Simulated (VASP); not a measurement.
Here is a VASP 6.6.1 calculation.

The input INCAR:

```
SYSTEM = Hf3Cu4Si2
  PREC = Accurate
  ENCUT = 520
  EDIFF = 1E-7
  ISMEAR = -1
  SIGMA = 0.05
  LREAL = .False.
  LASPH = .True.
  NELM = 100
  ALGO = Normal
  ISIF = 2
  LWAVE = .False.
  LCHARG = .False.
  GGA = PE
  NBANDS = 51
```

File KPOINTS:

```
regular mesh
0
Gamma
  5 5 7
  0 0 0
```

Contents of POSCAR:

```
Hf3Cu4Si2
1.0
    6.0944136400      0.0036720600     -0.1796751300
   -3.0440267200      5.4829552400      0.1102640300
   -0.1136504300      0.0149192100      3.7972280500
Hf Si Cu
3 2 4
Direct
    0.0054211000      0.5972481000      0.5098408500
    0.4067478400      0.4065522100      0.5042332700
    0.5906050500      0.9944083400      0.4887750800
    0.6995132500      0.3561244400      0.9895971800
    0.3282734700      0.6641019500      0.9836864600
    0.2449414300      0.0111297200      0.0255515900
    0.0036947000      0.2569869300      0.0011466300
    0.9878013500      0.9797616900      0.5020698400
    0.7330018100      0.7336866300      0.9950991100
```

Potentials or basis: VASP PAW PBE potentials, release 64 (Hf_pv, Si, Cu).

The run is started by

```sh
$ cat potpaw_PBE.64/Hf_pv/POTCAR potpaw_PBE.64/Si/POTCAR potpaw_PBE.64/Cu/POTCAR > POTCAR
$ mpirun -np 1 vasp_std > vasp.out
```

What does it give for the largest force?

2.523 eV/Å.

Predict the band gap on the k mesh.

none (metal or under the smearing width).

What does it give for the pressure?

17.0 GPa.

Forces on the atoms (eV/Å):
```
Hf  -0.053 -0.350 -1.535
Hf   0.090 -0.328 -0.641
Hf  -0.659  0.750  0.399
Si  -1.551 -1.846  0.743
Si   0.334  0.409  1.290
Cu   0.604 -0.008 -0.437
Cu   0.753 -0.687 -0.058
Cu   0.094  1.086  0.127
Cu   0.388  0.974  0.112
```

Caveat: so large a pressure means that the cell lies far from this level's equilibrium, or that cutoff or potentials fall short; forces of over 1 eV/Å show positions far from the minimum, so gaps and moduli don't describe the material at rest. Spin-orbit coupling is left out, which matters for the levels of Hf.

The PBE single point behind this (9 atoms in its input) took 10 min (wall time) on one MPI rank of AMD EPYC 9R45 (Zen 5). The host was shared with other jobs.
